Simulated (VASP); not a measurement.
# CdAg (Pm-3m) in VASP: settings compared

Aim: see how the results for CdAg move with the level of theory and the settings. Levels: PBEsol+D3(BJ), r2SCAN+D3(BJ). Tasks: single point, relaxation of cell and atoms.

All numbers are computed with VASP 6.6.1; they aren't measurements. Logs are shortened: lines on timing, memory, paths and dates and some standing lists are left out, and cuts for length are marked.

### Step 1. The crystal as given

Symmetry: Pm-3m, No. 221, cubic system. The conventional cell has a = 3.263 Å, b = 3.263 Å, c = 3.263 Å, α = 90.00°, β = 90.00°, γ = 90.00°. Cd (site symmetry m-3m) has 8 Ag at 2.83 Å as nearest neighbours. Around Ag (site symmetry m-3m) lie 8 Cd at 2.83 Å.

### Step 2. Single point, PBEsol+D3(BJ)

INCAR

```
PREC = Accurate ; ENCUT = 520
EDIFF = 1E-7 ; ISMEAR = 0
SIGMA = 0.1 ; LREAL = False
LASPH = True ; NELM = 60
ALGO = Normal ; ISIF = 2
LWAVE = False ; LCHARG = True
GGA = PS ; IVDW = 12
LELF = True ; LVHAR = True
NBANDS = 18
```

KPOINTS

```
regular mesh
0
Gamma
  6 6 6
```

POSCAR

```
CdAg
1.0
    3.2630162802      0.0000000000      0.0000000000
    0.0000000000      3.2630162802      0.0000000000
    0.0000000000      0.0000000000      3.2630162802
Cd Ag
1 1
Direct
    0.5000000000      0.5000000000      0.5000000000
    0.0000000000      0.0000000000      0.0000000000
```

Potentials or basis: VASP PAW PBE potentials, release 64 (Cd, Ag).

Command:

```
cat potpaw_PBE.64/Cd/POTCAR potpaw_PBE.64/Ag/POTCAR > POTCAR
mpirun -np 1 vasp_std > vasp.out
```

OUTCAR:

```text
PREC = Accurate
   ENCUT = 520
   EDIFF = 1E-7
   ISMEAR = 0
   LREAL = False
   LASPH = True
   NELM = 60
   ISIF = 2
   GGA = PS
   IVDW = 12
 IVDW          = 12

 ion  position               nearest neighbor table
   1  0.500  0.500  0.500-   2 2.83   2 2.83   2 2.83   2 2.83   2 2.83   2 2.83   2 2.83   2 2.83

   2  0.000  0.000  0.000-   1 2.83   1 2.83   1 2.83   1 2.83   1 2.83   1 2.83   1 2.83   1 2.83

  LATTYP: Found a simple cubic cell.
 ALAT       =     3.2630162802

  Lattice vectors:

 A1 = (   3.2630162802,   0.0000000000,   0.0000000000)
 A2 = (   0.0000000000,   3.2630162802,   0.0000000000)
 A3 = (   0.0000000000,   0.0000000000,   3.2630162802)

Analysis of symmetry for initial positions (statically):
=====================================================================
 Subroutine PRICEL returns:
 Original cell was already a primitive cell.

 Routine SETGRP: Setting up the symmetry group for a
 simple cubic supercell.

 Subroutine GETGRP returns: Found 48 space group operations
 (whereof 48 operations were pure point group operations)
 out of a pool of 48 trial point group operations.

The static configuration has the point symmetry O_h .

Analysis of symmetry for dynamics (positions and initial velocities):
=====================================================================
 Subroutine PRICEL returns:
 Original cell was already a primitive cell.

 Routine SETGRP: Setting up the symmetry group for a
 simple cubic supercell.

 Subroutine GETGRP returns: Found 48 space group operations
 (whereof 48 operations were pure point group operations)
 out of a pool of 48 trial point group operations.

The dynamic configuration has the point symmetry O_h .

 Subroutine INISYM returns: Found 48 space group operations
 (whereof 48 operations are pure point group operations),
 and found     1 'primitive' translations

----------------------------------------------------------------------------------------

                                     Primitive cell

  volume of cell :      34.7422

  direct lattice vectors                    reciprocal lattice vectors
     3.263016280  0.000000000  0.000000000     0.306464913  0.000000000  0.000000000
     0.000000000  3.263016280  0.000000000     0.000000000  0.306464913  0.000000000
     0.000000000  0.000000000  3.263016280     0.000000000  0.000000000  0.306464913

  length of vectors
     3.263016280  3.263016280  3.263016280     0.306464913  0.306464913  0.306464913

  position of ions in fractional coordinates (direct lattice)
     0.500000000  0.500000000  0.500000000
     0.000000000  0.000000000  0.000000000

  ion indices of the primitive-cell ions
   primitive index   ion index
                 1           1
                 2           2

----------------------------------------------------------------------------------------

 KPOINTS: regular mesh

Automatic generation of k-mesh.
 Grid dimensions read from file:
 generate k-points for:    6    6    6

 Generating k-lattice:

  Cartesian coordinates                     Fractional coordinates (reciprocal lattice)
     0.051077485  0.000000000  0.000000000     0.166666667  0.000000000  0.000000000
     0.000000000  0.051077485  0.000000000     0.000000000  0.166666667  0.000000000
     0.000000000  0.000000000  0.051077485     0.000000000  0.000000000  0.166666667

  Length of vectors
     0.051077485  0.051077485  0.051077485

  Shift w.r.t. Gamma in fractional coordinates (k-lattice)
     0.000000000  0.000000000  0.000000000

 Subroutine IBZKPT returns following result:
 ===========================================

 Found     20 irreducible k-points:

 Following reciprocal coordinates:
            Coordinates               Weight
  0.000000  0.000000  0.000000      1.000000
  0.166667  0.000000  0.000000      6.000000
  0.333333  0.000000  0.000000      6.000000
  0.500000  0.000000  0.000000      3.000000
  0.166667  0.166667  0.000000     12.000000
  0.333333  0.166667  0.000000     24.000000
[... 12 lines left out ...]
  0.500000  0.500000  0.333333      6.000000
  0.500000  0.500000  0.500000      1.000000
   k-points           NKPTS =     20   k-points in BZ     NKDIM =     20   number of bands    NBANDS=     18
   number of dos      NEDOS =    301   number of ions     NIONS =      2
   total plane-waves  NPLWV =  13824
   dimension x,y,z NGX =    24 NGY =   24 NGZ =   24
   dimension x,y,z NGXF=    48 NGYF=   48 NGZF=   48
   ions per type =               1   1
   NGX,Y,Z   is equivalent  to a cutoff of  12.23, 12.23, 12.23 a.u.
   NGXF,Y,Z  is equivalent  to a cutoff of  24.46, 24.46, 24.46 a.u.
 SYSTEM =  unknown system
   PREC   = accura    normal or accurate (medium, high low for compatibility)
   ISTART =      0    job   : 0-new  1-cont  2-samecut
   ICHARG =      2    charge: 1-file 2-atom 10-const
   ISPIN  =      1    spin polarized calculation?
   LNONCOLLINEAR =      F non collinear calculations
   LSORBIT =      F    spin-orbit coupling
   LASPH  =      T    aspherical Exc in radial PAW
   ENCUT  =  520.0 eV  38.22 Ry    6.18 a.u.   6.07  6.07  6.07*2*pi/ulx,y,z
   NELM   =     60;   NELMIN=  2; NELMDL= -5     # of ELM steps
   EDIFF  = 0.1E-06   stopping-criterion for ELM
   LREAL  =      F    real-space projection
   EDIFFG = 0.1E-05   stopping-criterion for IOM
   NSW    =      0    number of steps for IOM
   IBRION =     -1    ionic relax: 0-MD 1-quasi-New 2-CG
   NFREE  =      0    steps in history (QN), initial steepest desc. (CG)
   ISIF   =      2    stress and relaxation
   ISYM   =      2    0-nonsym 1-usesym 2-fastsym
   POTIM  = 0.5000    time-step for ionic-motion
   TEBEG  =    0.0;   TEEND  =   0.0 temperature during run
   PSTRESS=    0.0 pullay stress
   NELECT =      23.0000    total number of electrons
   NUPDOWN=      -1.0000    fix difference up-down
   EMIN   =  10.00;   EMAX   =-10.00  energy-range for DOS
   EFERMI =   0.00;   METHOD = LEGACY
   ISMEAR =     0;   SIGMA  =   0.10  broadening in eV -4-tet -1-fermi 0-gaus
   EFERMI_NEDOS =   21; number of points for ismear=-14 and -15
   IALGO  =     38    algorithm
   IMIX   =      4    mixing-type and parameters
     AMIX     =   0.40;   BMIX     =  1.00
     AMIX_MAG =   1.60;   BMIX_MAG =  1.00
  volume/ion in A,a.u.               =      17.37       117.23
  Fermi-wavevector in a.u.,A,eV,Ry     =   1.426806  2.696272 27.698398  2.035775
  Thomas-Fermi vector in A             =   2.547043
   LORBIT       =      0    0 simple, 1 ext, 2 COOP (PROOUT), +10 PAW based schemes
   GGA     = PS    functional components
   LHFCALC =     F    Hartree Fock is set to
   AEXX    =    0.0000 exact exchange contribution
   IVDW    =    12    specifies the selected vdW correction
   LEPSILON=     F    determine dielectric tensor
   LRPA    =     F    only Hartree local field effects (RPA)
 non-spin polarized calculation
 Gauss-broadening in eV      SIGMA  =   0.10
  energy-cutoff  :      520.00
  volume of cell :       34.74
 maximum number of plane-waves:       968
   NGX = 13   NGY = 13   NGZ = 13

 number of electron      22.9999991 magnetization

 Free energy of the ion-electron system (eV)
  ---------------------------------------------------
  ext. energy  EPLUGINS =         0.00000000
  ---------------------------------------------------
  free energy    TOTEN  =        -4.55023242 eV

  energy without entropy =       -4.54186665  energy(sigma->0) =       -4.54604953

 E-fermi :   6.3342     XC(G=0): -12.3762

 val. band max:        6.3067736595   @ k =   0.5000   0.3333   0.3333
 cond. band min:       6.3513386217   @ k =   0.3333   0.3333   0.0000
 fundamental gap:      0.0445649622
 Fermi energy:         6.3342104296

 k-point     1 :       0.0000    0.0000    0.0000
  band No.  band energies     occupation
      1      -3.3020      2.00000
      2      -3.3020      2.00000
      3      -2.9825      2.00000
      4      -2.4632      2.00000
      5      -2.4632      2.00000
      6      -2.4632      2.00000
[... 10 lines left out ...]
     17      17.5948      0.00000
     18      23.5031      0.00000

 k-point     2 :       0.1667    0.0000    0.0000
  band No.  band energies     occupation
      1      -3.2324      2.00000
      2      -3.1546      2.00000
      3      -2.5219      2.00000
      4      -2.4980      2.00000
      5      -2.4980      2.00000
      6      -2.4244      2.00000
[... 10 lines left out ...]
     17      20.4122      0.00000
     18      22.1798      0.00000

 k-point     3 :       0.3333    0.0000    0.0000
  band No.  band energies     occupation
      1      -3.0842      2.00000
      2      -2.8764      2.00000
      3      -2.5664      2.00000
      4      -2.5664      2.00000
      5      -2.3439      2.00000
      6      -1.2167      2.00000
[... 10 lines left out ...]
     17      20.4922      0.00000
     18      20.6651      0.00000

 k-point     4 :       0.5000    0.0000    0.0000
  band No.  band energies     occupation
      1      -3.0047      2.00000
      2      -2.7368      2.00000
      3      -2.5999      2.00000
      4      -2.5999      2.00000
      5      -2.3021      2.00000
      6      -0.0487      2.00000
[... 291 lines left out ...]
      4      -2.3532      2.00000
      5      -2.1495      2.00000
      6       0.2623      2.00000
[... 10 lines left out ...]
     17      15.8716      0.00000
     18      16.4986      0.00000

 k-point    19 :       0.5000    0.5000    0.3333
  band No.  band energies     occupation
      1      -3.1022      2.00000
      2      -2.9731      2.00000
      3      -2.9731      2.00000
      4      -2.2737      2.00000
      5      -1.9842      2.00000
      6       0.2198      2.00000
[... 10 lines left out ...]
     17      13.7392      0.00000
     18      13.7392      0.00000

 k-point    20 :       0.5000    0.5000    0.5000
  band No.  band energies     occupation
      1      -3.0156      2.00000
      2      -3.0156      2.00000
      3      -3.0156      2.00000
      4      -1.9800      2.00000
      5      -1.9800      2.00000
      6       0.2406      2.00000
[... 10 lines left out ...]
     17      10.8387      0.00000
     18      11.0523      0.00000

------------------------ aborting loop because EDIFF is reached ----------------------------------------

 Edisp (eV)   -1.05385

 E8    (eV) :    -0.7028

  FORCE on cell =-STRESS in cart. coord.  units (eV):
  Direction    XX          YY          ZZ          XY          YZ          ZX
  --------------------------------------------------------------------------------------
  -------------------------------------------------------------------------------------
  Total       0.10071     0.10071     0.10071    -0.00000    -0.00000     0.00000
  in kB       4.64435     4.64435     4.64435    -0.00000    -0.00000     0.00000
  external pressure =        4.64 kB  Pullay stress =        0.00 kB

 VOLUME and BASIS-vectors are now :
 -----------------------------------------------------------------------------
  energy-cutoff  :      520.00
  volume of cell :       34.74
      direct lattice vectors                 reciprocal lattice vectors
     3.263016280  0.000000000  0.000000000     0.306464913  0.000000000  0.000000000
     0.000000000  3.263016280  0.000000000     0.000000000  0.306464913  0.000000000
     0.000000000  0.000000000  3.263016280     0.000000000  0.000000000  0.306464913

 POSITION                                       TOTAL-FORCE (eV/Angst)
 -----------------------------------------------------------------------------------
      1.63151      1.63151      1.63151         0.000000      0.000000      0.000000
      0.00000      0.00000      0.00000         0.000000      0.000000      0.000000
 -----------------------------------------------------------------------------------
    total drift:                                0.000000      0.000000     -0.000000

  FREE ENERGIE OF THE ION-ELECTRON SYSTEM (eV)
  ---------------------------------------------------
  free  energy   TOTEN  =        -5.6040861250 eV

  energy  without entropy=       -5.5957203530  energy(sigma->0) =       -5.59990324
```

It took 4.2 s on 1 thread of Intel Xeon 6975P-C (Granite Rapids), shared host; peak memory 0.15 GiB.

What came out:

```yaml
Free_energy: -5.6041 eV
Pressure: 0.5 GPa
Band_gap_on_the_k_mesh: none (metal or under the smearing width)
Dispersion_energy_per_atom: -0.527 eV
```

Levels at points of the mesh, in eV from the Fermi level:
| k point | band 8 | band 9 | band 10 | band 11 | band 12 | band 13 | band 14 | band 15 |
| --- | --- | --- | --- | --- | --- | --- | --- | --- |
| (0.00, 0.00, 0.00) | -5.39 | -4.41 | -4.41 | -4.41 | 5.14 | 5.14 | 5.14 | 10.38 |
| (0.50, 0.00, 0.00) | -5.19 | -5.19 | -4.89 | -4.63 | -2.94 | 10.83 | 10.83 | 11.15 |
| (0.50, 0.50, 0.00) | -4.50 | -4.50 | -4.16 | -1.68 | -1.68 | 1.70 | 2.09 | 11.75 |
| (0.50, 0.50, 0.50) | -6.09 | -4.14 | -4.14 | 2.66 | 4.28 | 4.28 | 4.28 | 4.50 |

Caveat: the PAW data sets were made with another functional, which shifts forces and pressure a little; pairwise dispersion overbinds metals, which lowers pressure and volume.

### Step 3. Single point, r2SCAN+D3(BJ)

POSCAR is that of step 2.

INCAR.step1

```
SYSTEM = CdAg
PREC = Accurate ; ENCUT = 520
ISMEAR = 0 ; SIGMA = 0.1
LREAL = .FALSE. ; LASPH = .TRUE.
NELM = 80 ; NBANDS = 18
GGA = PE ; ALGO = Normal
EDIFF = 1E-4 ; LWAVE = .TRUE.
LCHARG = .FALSE.
```

INCAR.step2

```
SYSTEM = CdAg
PREC = Accurate ; ENCUT = 520
EDIFF = 1E-7 ; ISMEAR = 0
SIGMA = 0.1 ; LREAL = .FALSE.
LASPH = .TRUE. ; NELM = 80
ALGO = Normal ; ISIF = 2
LWAVE = .FALSE. ; LCHARG = .FALSE.
METAGGA = R2SCAN ; LMIXTAU = .TRUE.
IVDW = 12 ; VDW_S6 = 1.0
VDW_S8 = 0.78981345 ; VDW_A1 = 0.49484001
VDW_A2 = 5.73083694 ; NBANDS = 18
ISTART = 1
```

KPOINTS

```
Automatic mesh
0
G
  8 8 8
  0 0 0
```

Potentials or basis: VASP PAW PBE potentials, release 64 (Cd, Ag).

Command:

```
cat potpaw_PBE.64/Cd/POTCAR potpaw_PBE.64/Ag/POTCAR > POTCAR
cp INCAR.step1 INCAR
mpirun -np 1 vasp_std > vasp.out
cp INCAR.step2 INCAR
mpirun -np 1 vasp_std > vasp.out
```

Wall time 20 s (1 thread of Intel Xeon 6975P-C (Granite Rapids), shared host); peak memory 0.16 GiB.

The run converged. Its results:

```yaml
Free_energy: -42.0536 eV
Pressure: 6.4 GPa
Band_gap_on_the_k_mesh: none (metal or under the smearing width)
Dispersion_energy_per_atom: -0.268 eV
```

Levels at points of the mesh, in eV from the Fermi level:
| k point | band 8 | band 9 | band 10 | band 11 | band 12 | band 13 | band 14 | band 15 |
| --- | --- | --- | --- | --- | --- | --- | --- | --- |
| (0.00, 0.00, 0.00) | -5.49 | -4.48 | -4.48 | -4.48 | 5.76 | 5.76 | 5.76 | 11.27 |
| (0.50, 0.00, 0.00) | -5.25 | -5.25 | -4.77 | -4.68 | -2.85 | 11.64 | 11.64 | 11.92 |
| (0.50, 0.50, 0.00) | -4.57 | -4.57 | -4.22 | -1.44 | -1.44 | 2.07 | 2.48 | 12.72 |
| (0.50, 0.50, 0.50) | -6.17 | -4.19 | -4.19 | 3.30 | 4.71 | 4.71 | 4.71 | 4.92 |

Caveat: the PAW data sets were made with another functional, which shifts forces and pressure a little; pairwise dispersion overbinds metals, which lowers pressure and volume.

### Step 4. Relaxation of cell and atoms, PBEsol+D3(BJ)

This run uses another cell than the first one, of 18.46 Å³/atom, 1.063 times its volume.

INCAR

```
PREC     = Accurate       # precision mode
ENCUT    = 600            # plane-wave cutoff, eV
EDIFF    = 1E-7           # SCF threshold, eV
ISMEAR   = 0              # smearing method
SIGMA    = 0.1            # smearing width, eV
LREAL    = False          # projectors in reciprocal space
LASPH    = True           # aspherical terms in the spheres
NELM     = 100            # most SCF steps
ALGO     = Normal         # electronic algorithm
ISIF     = 3              # what is computed and relaxed
LWAVE    = False          # write WAVECAR
LCHARG   = False          # write CHGCAR
GGA      = PS             # functional
IVDW     = 12             # dispersion correction
IBRION   = 2              # ionic algorithm
NSW      = 60             # ionic steps
EDIFFG   = -0.02          # ionic threshold
```

KPOINTS

```
regular mesh
0
Gamma
  6 6 6
```

POSCAR

```
CdAg
1.0
    3.3300000000      0.0000000000      0.0000000000
    0.0000000000      3.3300000000      0.0000000000
    0.0000000000      0.0000000000      3.3300000000
Cd Ag
1 1
Direct
    0.5000000000      0.5000000000      0.5000000000
    0.0000000000      0.0000000000      0.0000000000
```

Command:

```
cat potpaw_PBE.64/Cd/POTCAR potpaw_PBE.64/Ag/POTCAR > POTCAR
mpirun -np 1 vasp_std > vasp.out
```

Wall time 14 s (1 thread of Intel Xeon 6975P-C (Granite Rapids), shared host); peak memory 0.18 GiB.

The run converged. Its results:

* Free energy: -5.6059 eV
* Relaxed volume: 17.44 Å³/atom
* Relaxed cell: a = 3.267 Å, b = 3.267 Å, c = 3.267 Å, α = 90.00°, β = 90.00°, γ = 90.00°
* Space group after relaxing (to 0.05 Å): Pm-3m (No. 221)
* Energy gained by relaxing: 18.3 meV/atom
* Ionic steps: 3
* Pressure after relaxing: 0.0 GPa
* Band gap on the k mesh: none (metal or under the smearing width)
* Dispersion energy per atom: -0.525 eV

The path:
```csv
step,energy change (eV),largest force (eV/Å),pressure (GPa),volume (Å³)
1,0.0000,0.0000,-5.37,36.93
2,-0.0228,0.0000,4.01,33.72
3,-0.0366,0.0000,0.00,34.87
```

Final structure:
```yaml
crystal:
  lattice:
    - [3.26710, 0.00000, 0.00000]
    - [0.00000, 3.26710, 0.00000]
    - [0.00000, 0.00000, 3.26710]
  atoms:
    - { symbol: Cd, position: [0.50000, 0.50000, 0.50000] }
    - { symbol: Ag, position: [0.00000, 0.00000, 0.00000] }
```

Levels at points of the mesh, in eV from the Fermi level:
| k point | band 7 | band 8 | band 9 | band 10 | band 11 | band 12 | band 13 | band 14 | band 15 |
| --- | --- | --- | --- | --- | --- | --- | --- | --- | --- |
| (0.00, 0.00, 0.00) | -5.38 | -5.38 | -4.41 | -4.41 | -4.41 | 5.13 | 5.13 | 5.13 | 10.33 |
| (0.50, 0.00, 0.00) | -5.70 | -5.17 | -5.17 | -4.88 | -4.62 | -2.94 | 10.80 | 10.80 | 11.12 |
| (0.50, 0.50, 0.00) | -5.08 | -4.49 | -4.49 | -4.16 | -1.66 | -1.66 | 1.68 | 2.08 | 11.72 |
| (0.50, 0.50, 0.50) | -6.07 | -6.07 | -4.13 | -4.13 | 2.64 | 4.27 | 4.27 | 4.27 | 4.49 |

Caveat: the PAW data sets were made with another functional, which shifts forces and pressure a little; pairwise dispersion overbinds metals, which lowers pressure and volume.

### Step 5. Overview

```tsv
task	level	cell	k mesh	cutoff (eV)	gap on the mesh (eV)	pressure (GPa)
single point	PBEsol+D3(BJ)	Pm-3m, 17.37 Å³/atom	6 × 6 × 6	520	none	0.5
single point	r2SCAN+D3(BJ)	Pm-3m, 17.37 Å³/atom	8 × 8 × 8	520	none	6.4
relaxation of cell and atoms	PBEsol+D3(BJ)	relaxed	6 × 6 × 6	600	none	0.0
```

Alike in all rows: potentials or basis VASP PAW PBE potentials, release 64 (Cd, Ag); no spin polarisation; smearing gaussian 0.1 eV.

Caveats: the PAW data sets were made with another functional, which shifts forces and pressure a little; pairwise dispersion overbinds metals, which lowers pressure and volume.

Absolute energies hang on the potentials; compare differences alone.
